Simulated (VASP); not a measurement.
# MgHgO2: structure and properties in VASP, part 5 of 5

Wanted: the relaxed cell of MgHgO2 and its properties. The cell is invented: it takes the structure of a Materials Project entry for BaSrO2 (space group 123 there), with some of its atoms replaced by other elements, volume scaled by an estimate. It may not be a known or stable phase.

VASP 6.6.1, plane waves and PAW; the level of theory is named at each step.

So far. Step 7 (Band structure (PBE + SOC)): There is no gap at this level. Step 8 (Band structure (r2SCAN)): There is no gap at this level.

## (9) Electric field gradients (PBE)

This step: PBE; plane waves and PAW (Hg, Mg, O); invented cell (VASP 6.6.1).

Field gradients probe how far the charge around each nucleus departs from cubic symmetry; LASPH keeps the non-spherical terms inside the spheres.

INCAR reads:

```
SYSTEM = MgHgO2
PREC = Accurate
ENCUT = 520
EDIFF = 1E-07
NELM = 100
ISMEAR = 0
SIGMA = 0.05
LREAL = .FALSE.
ALGO = Normal
GGA = PE
NBANDS = 19
LORBIT = 11
LWAVE = .FALSE.
LCHARG = .FALSE.
KPAR = 2
LEFG = .TRUE.
LASPH = .TRUE.
```

POSCAR reads:

```
MgHgO2
1.0
    3.3285917609      0.0000000000      0.0000000000
    0.0000000000      3.3285917609      0.0000000000
    0.0000000000      0.0000000000      4.6680477261
Hg Mg O
1 1 2
Direct
    0.0000000000      0.0000000000      0.0000000000
    0.5000000000      0.5000000000      0.5000000000
    0.5000000000      0.5000000000      0.0000000000
    0.0000000000      0.0000000000      0.5000000000
```

KPOINTS reads:

```
Automatic mesh
0
Gamma
8 8 6
0 0 0
```

Potentials, in the order of the species: Hg, Mg and O (PBE family, release 64).

On the command line:

```
> mpirun -np 2 vasp_std
```

The program printed:

```text
[... set-up lines as in an earlier step ...]
 entering main loop
       N       E                     dE             d eps       ncg     rms          rms(c)
DAV:   1     0.177959575125E+03    0.17796E+03   -0.13879E+04  2312   0.130E+03
DAV:   2    -0.869480656215E+01   -0.18665E+03   -0.17902E+03  2515   0.312E+02
DAV:   3    -0.197415150544E+02   -0.11047E+02   -0.10937E+02  2695   0.803E+01
DAV:   4    -0.198212181486E+02   -0.79703E-01   -0.79651E-01  2485   0.720E+00
DAV:   5    -0.198215736612E+02   -0.35551E-03   -0.35550E-03  2573   0.473E-01    0.148E+01
DAV:   6    -0.164942656391E+02    0.33273E+01   -0.13270E+01  3029   0.459E+01    0.123E+01
DAV:   7    -0.164303087821E+02    0.63957E-01   -0.14178E+00  2322   0.116E+01    0.702E+00
DAV:   8    -0.164036755178E+02    0.26633E-01   -0.30932E-01  2433   0.476E+00    0.113E+00
DAV:   9    -0.163883563743E+02    0.15319E-01   -0.52588E-02  2476   0.197E+00    0.202E-01
DAV:  10    -0.163886441225E+02   -0.28775E-03   -0.63638E-03  2361   0.717E-01    0.862E-02
DAV:  11    -0.163886874457E+02   -0.43323E-04   -0.14513E-04  2643   0.115E-01    0.447E-02
DAV:  12    -0.163887310954E+02   -0.43650E-04   -0.68157E-05  2331   0.710E-02    0.210E-02
DAV:  13    -0.163887334648E+02   -0.23694E-05   -0.92846E-06  2672   0.421E-02    0.552E-03
DAV:  14    -0.163887337332E+02   -0.26838E-06   -0.12479E-06  2417   0.895E-03    0.295E-03
DAV:  15    -0.163887336506E+02    0.82533E-07   -0.19475E-07  1943   0.485E-03
ion   1
     0.0000000    -0.0000000    -0.0000000    -0.5678028     0.0000000    -0.0000000
     0.0000680    -0.0000000    -0.0000000    -0.5678028     0.0000000    -0.0000000
     0.0000937    -0.0000000    -0.0000000    -0.5678028     0.0000000    -0.0000000
     0.0001290    -0.0000000    -0.0000000    -0.5678027     0.0000000    -0.0000000
     0.0001777    -0.0000000    -0.0000000    -0.5678027     0.0000000    -0.0000000

     0.0000000    -0.0000000    -0.0000000    12.5087324     0.0000000    -0.0000000
     0.0000680    -0.0000000    -0.0000000    12.4617224     0.0000000    -0.0000000
     0.0000937    -0.0000000    -0.0000000    12.4390680     0.0000000    -0.0000000
     0.0001290    -0.0000000    -0.0000000    12.4043876     0.0000000    -0.0000000
     0.0001777    -0.0000000    -0.0000000    12.3515288     0.0000000    -0.0000000

ion   2
     0.0000000     0.0000000    -0.0000000     0.0381930    -0.0000000    -0.0000000
     0.0000337     0.0000000    -0.0000000     0.0381930    -0.0000000    -0.0000000
     0.0000464     0.0000000    -0.0000000     0.0381930    -0.0000000    -0.0000000
     0.0000638     0.0000000    -0.0000000     0.0381930    -0.0000000    -0.0000000
     0.0000879     0.0000000    -0.0000000     0.0381930    -0.0000000    -0.0000000

     0.0000000     0.0000000     0.0000000     0.3173418    -0.0000000    -0.0000000
     0.0000337     0.0000000     0.0000000     0.3173414    -0.0000000    -0.0000000
     0.0000464     0.0000000     0.0000000     0.3173412    -0.0000000    -0.0000000
     0.0000638     0.0000000     0.0000000     0.3173409    -0.0000000    -0.0000000
     0.0000879     0.0000000     0.0000000     0.3173403    -0.0000000    -0.0000000

ion   3
     0.0000000    -0.0000000    -0.0000000    12.1059844    -0.0000000     0.0000000
     0.0000293    -0.0000000    -0.0000000    12.1059843    -0.0000000     0.0000000
     0.0000403    -0.0000000    -0.0000000    12.1059842    -0.0000000     0.0000000
     0.0000555    -0.0000000    -0.0000000    12.1059841    -0.0000000     0.0000000
     0.0000765    -0.0000000    -0.0000000    12.1059838    -0.0000000     0.0000000

     0.0000000    -0.0000000    -0.0000000    33.0643350    -0.0000000     0.0000000
     0.0000293    -0.0000000    -0.0000000    33.0643270    -0.0000000     0.0000000
     0.0000403    -0.0000000    -0.0000000    33.0643217    -0.0000000     0.0000000
     0.0000555    -0.0000000    -0.0000000    33.0643127    -0.0000000     0.0000000
     0.0000765    -0.0000000    -0.0000000    33.0642975    -0.0000000     0.0000000

ion   4
     0.0000000     0.0000000     0.0000000   -13.9873471     0.0000000    -0.0000000
     0.0000293     0.0000000     0.0000000   -13.9873470     0.0000000    -0.0000000
     0.0000403     0.0000000     0.0000000   -13.9873469     0.0000000    -0.0000000
     0.0000555     0.0000000     0.0000000   -13.9873467     0.0000000    -0.0000000
     0.0000765     0.0000000     0.0000000   -13.9873464     0.0000000    -0.0000000

     0.0000000     0.0000000     0.0000000   -38.6827243     0.0000000    -0.0000000
     0.0000293     0.0000000     0.0000000   -38.6827149     0.0000000    -0.0000000
     0.0000403     0.0000000     0.0000000   -38.6827087     0.0000000    -0.0000000
     0.0000555     0.0000000     0.0000000   -38.6826980     0.0000000    -0.0000000
     0.0000765     0.0000000     0.0000000   -38.6826801     0.0000000    -0.0000000

   1 F= -.16388734E+02 E0= -.16388035E+02  d E =-.139735E-02
```

Run time: 24 s. Hardware: 2 MPI ranks of AMD EPYC 9R14 (Zen 4), shared host; peak memory 0.38 GiB.

Parts of OUTCAR (step 9):

```text
   NELECT =      26.0000    total number of electrons

 E-fermi :   3.4168

 k-point     1 :       0.0000    0.0000    0.0000
  band No.  band energies     occupation
    ...
     10       0.1989      2.00000
     11       1.1470      2.00000
     12       1.2005      2.00000
     13       1.2005      2.00000
     14       1.6425      2.00000
     15       6.9337      0.00000
     16      11.2506      0.00000
     17      11.6485      0.00000
     18      15.9146      0.00000
     19      15.9146      0.00000

  Total        0.0269309      0.0269309      0.0007418      0.0000000      0.0000000     -0.0000000
  in kB        0.8342663      0.8342663      0.0229804      0.0000000      0.0000000     -0.0000000
  external PRESSURE =       0.5638376 kB  Pullay stress =       0.0000000 kB

  FREE ENERGIE OF THE ION-ELECTRON SYSTEM (eV)
  ---------------------------------------------------
  free  energy   TOTEN  =       -16.3887336506 eV

  energy  without entropy=      -16.3873363004  energy(sigma->0) =      -16.38803498

 Electric field gradients after diagonalization (V/A^2)
 (convention: |V_zz| > |V_xx| > |V_yy|)
----------------------------------------------------------------------
 ion       V_xx      V_yy      V_zz     asymmetry (V_yy - V_xx)/ V_zz
----------------------------------------------------------------------
   1       7.901     7.901   -15.801       0.000
   2       0.233     0.233    -0.466       0.000
   3      21.024    21.024   -42.049       0.000
   4     -24.637   -24.637    49.274       0.000
----------------------------------------------------------------------

[... 9 parts as in an earlier step ...]

[... 9 further parts left out ...]
```

Numbers from this step:

```
electronic steps        : 15
bands                   : 19
free energy (TOTEN)     : -16.39 eV
energy at zero smearing : -16.39 eV
Fermi energy            : 3.417 eV
pressure                : 0.05638 GPa
```

Electric field gradients, by row:

```
atom  Vxx (V/Å²)  Vyy (V/Å²)  Vzz (V/Å²)  asymmetry
 Hg1       7.901       7.901       -15.8          0
 Mg2       0.233       0.233      -0.466          0
  O3       21.02       21.02      -42.05          0
  O4      -24.64      -24.64       49.27          0
```

The largest gradient, 49.27 V/Å², sits on O4; times the quadrupole moment of a nucleus that has one, it gives the coupling that NMR and NQR see.

## (10) What came out

```json
{
 "relaxed volume": "12.93 Å³/atom",
 "relaxed conventional cell a, b, c": "3.329, 3.329, 4.668 Å",
 "space group after relaxing, within 0.02 Å": "P4/mmm (No. 123)",
 "band gap": "none, a metal",
 "DOS at the Fermi level": "0.817 states/eV/cell",
 "band gap (PBE + SOC)": "none, a metal",
 "band gap (r2SCAN)": "none, a metal",
 "largest field gradient Vzz": "49.27 V/Å² on O4"
}
```

What this shows: With PBE, MgHgO2 relaxes to 12.93 Å³/atom in space group P4/mmm (held by the symmetry of the run) and comes out as a metal. Band structure (PBE): Of the bands kept, 2 cross the Fermi level on this path. Band structure (PBE + SOC): Of the bands kept, 6 cross the Fermi level on this path (spinor bands, one electron each). Band structure (r2SCAN): Of the bands kept, 2 cross the Fermi level on this path. The other levels ran on the cell relaxed with PBE, and without spin-orbit coupling unless named. LASPH was switched on together with spin-orbit coupling, so shifts put down to the coupling hold both changes. No search among competing phases was made. All values are for a static lattice at zero temperature.

[Lines on the potential files, build, host, timing and source positions are cut from VASP's logs without a mark.]

[Logs are printed without paths, hosts, clocks, repeated set-up lines and the standing remarks that a program may print on its own settings, such as how far it seeks lower states.]

[Hosts, paths, dates, database ids (printed as entryN), source tags and the programs' standing remarks are cut or masked in the printed files.]

[A measured line is paired with the nearest computed mode of its activity, which favours agreement.]

[In band tables of VASP the shares of atoms and orbitals are scaled to a sum of 1 inside the atoms' spheres.]
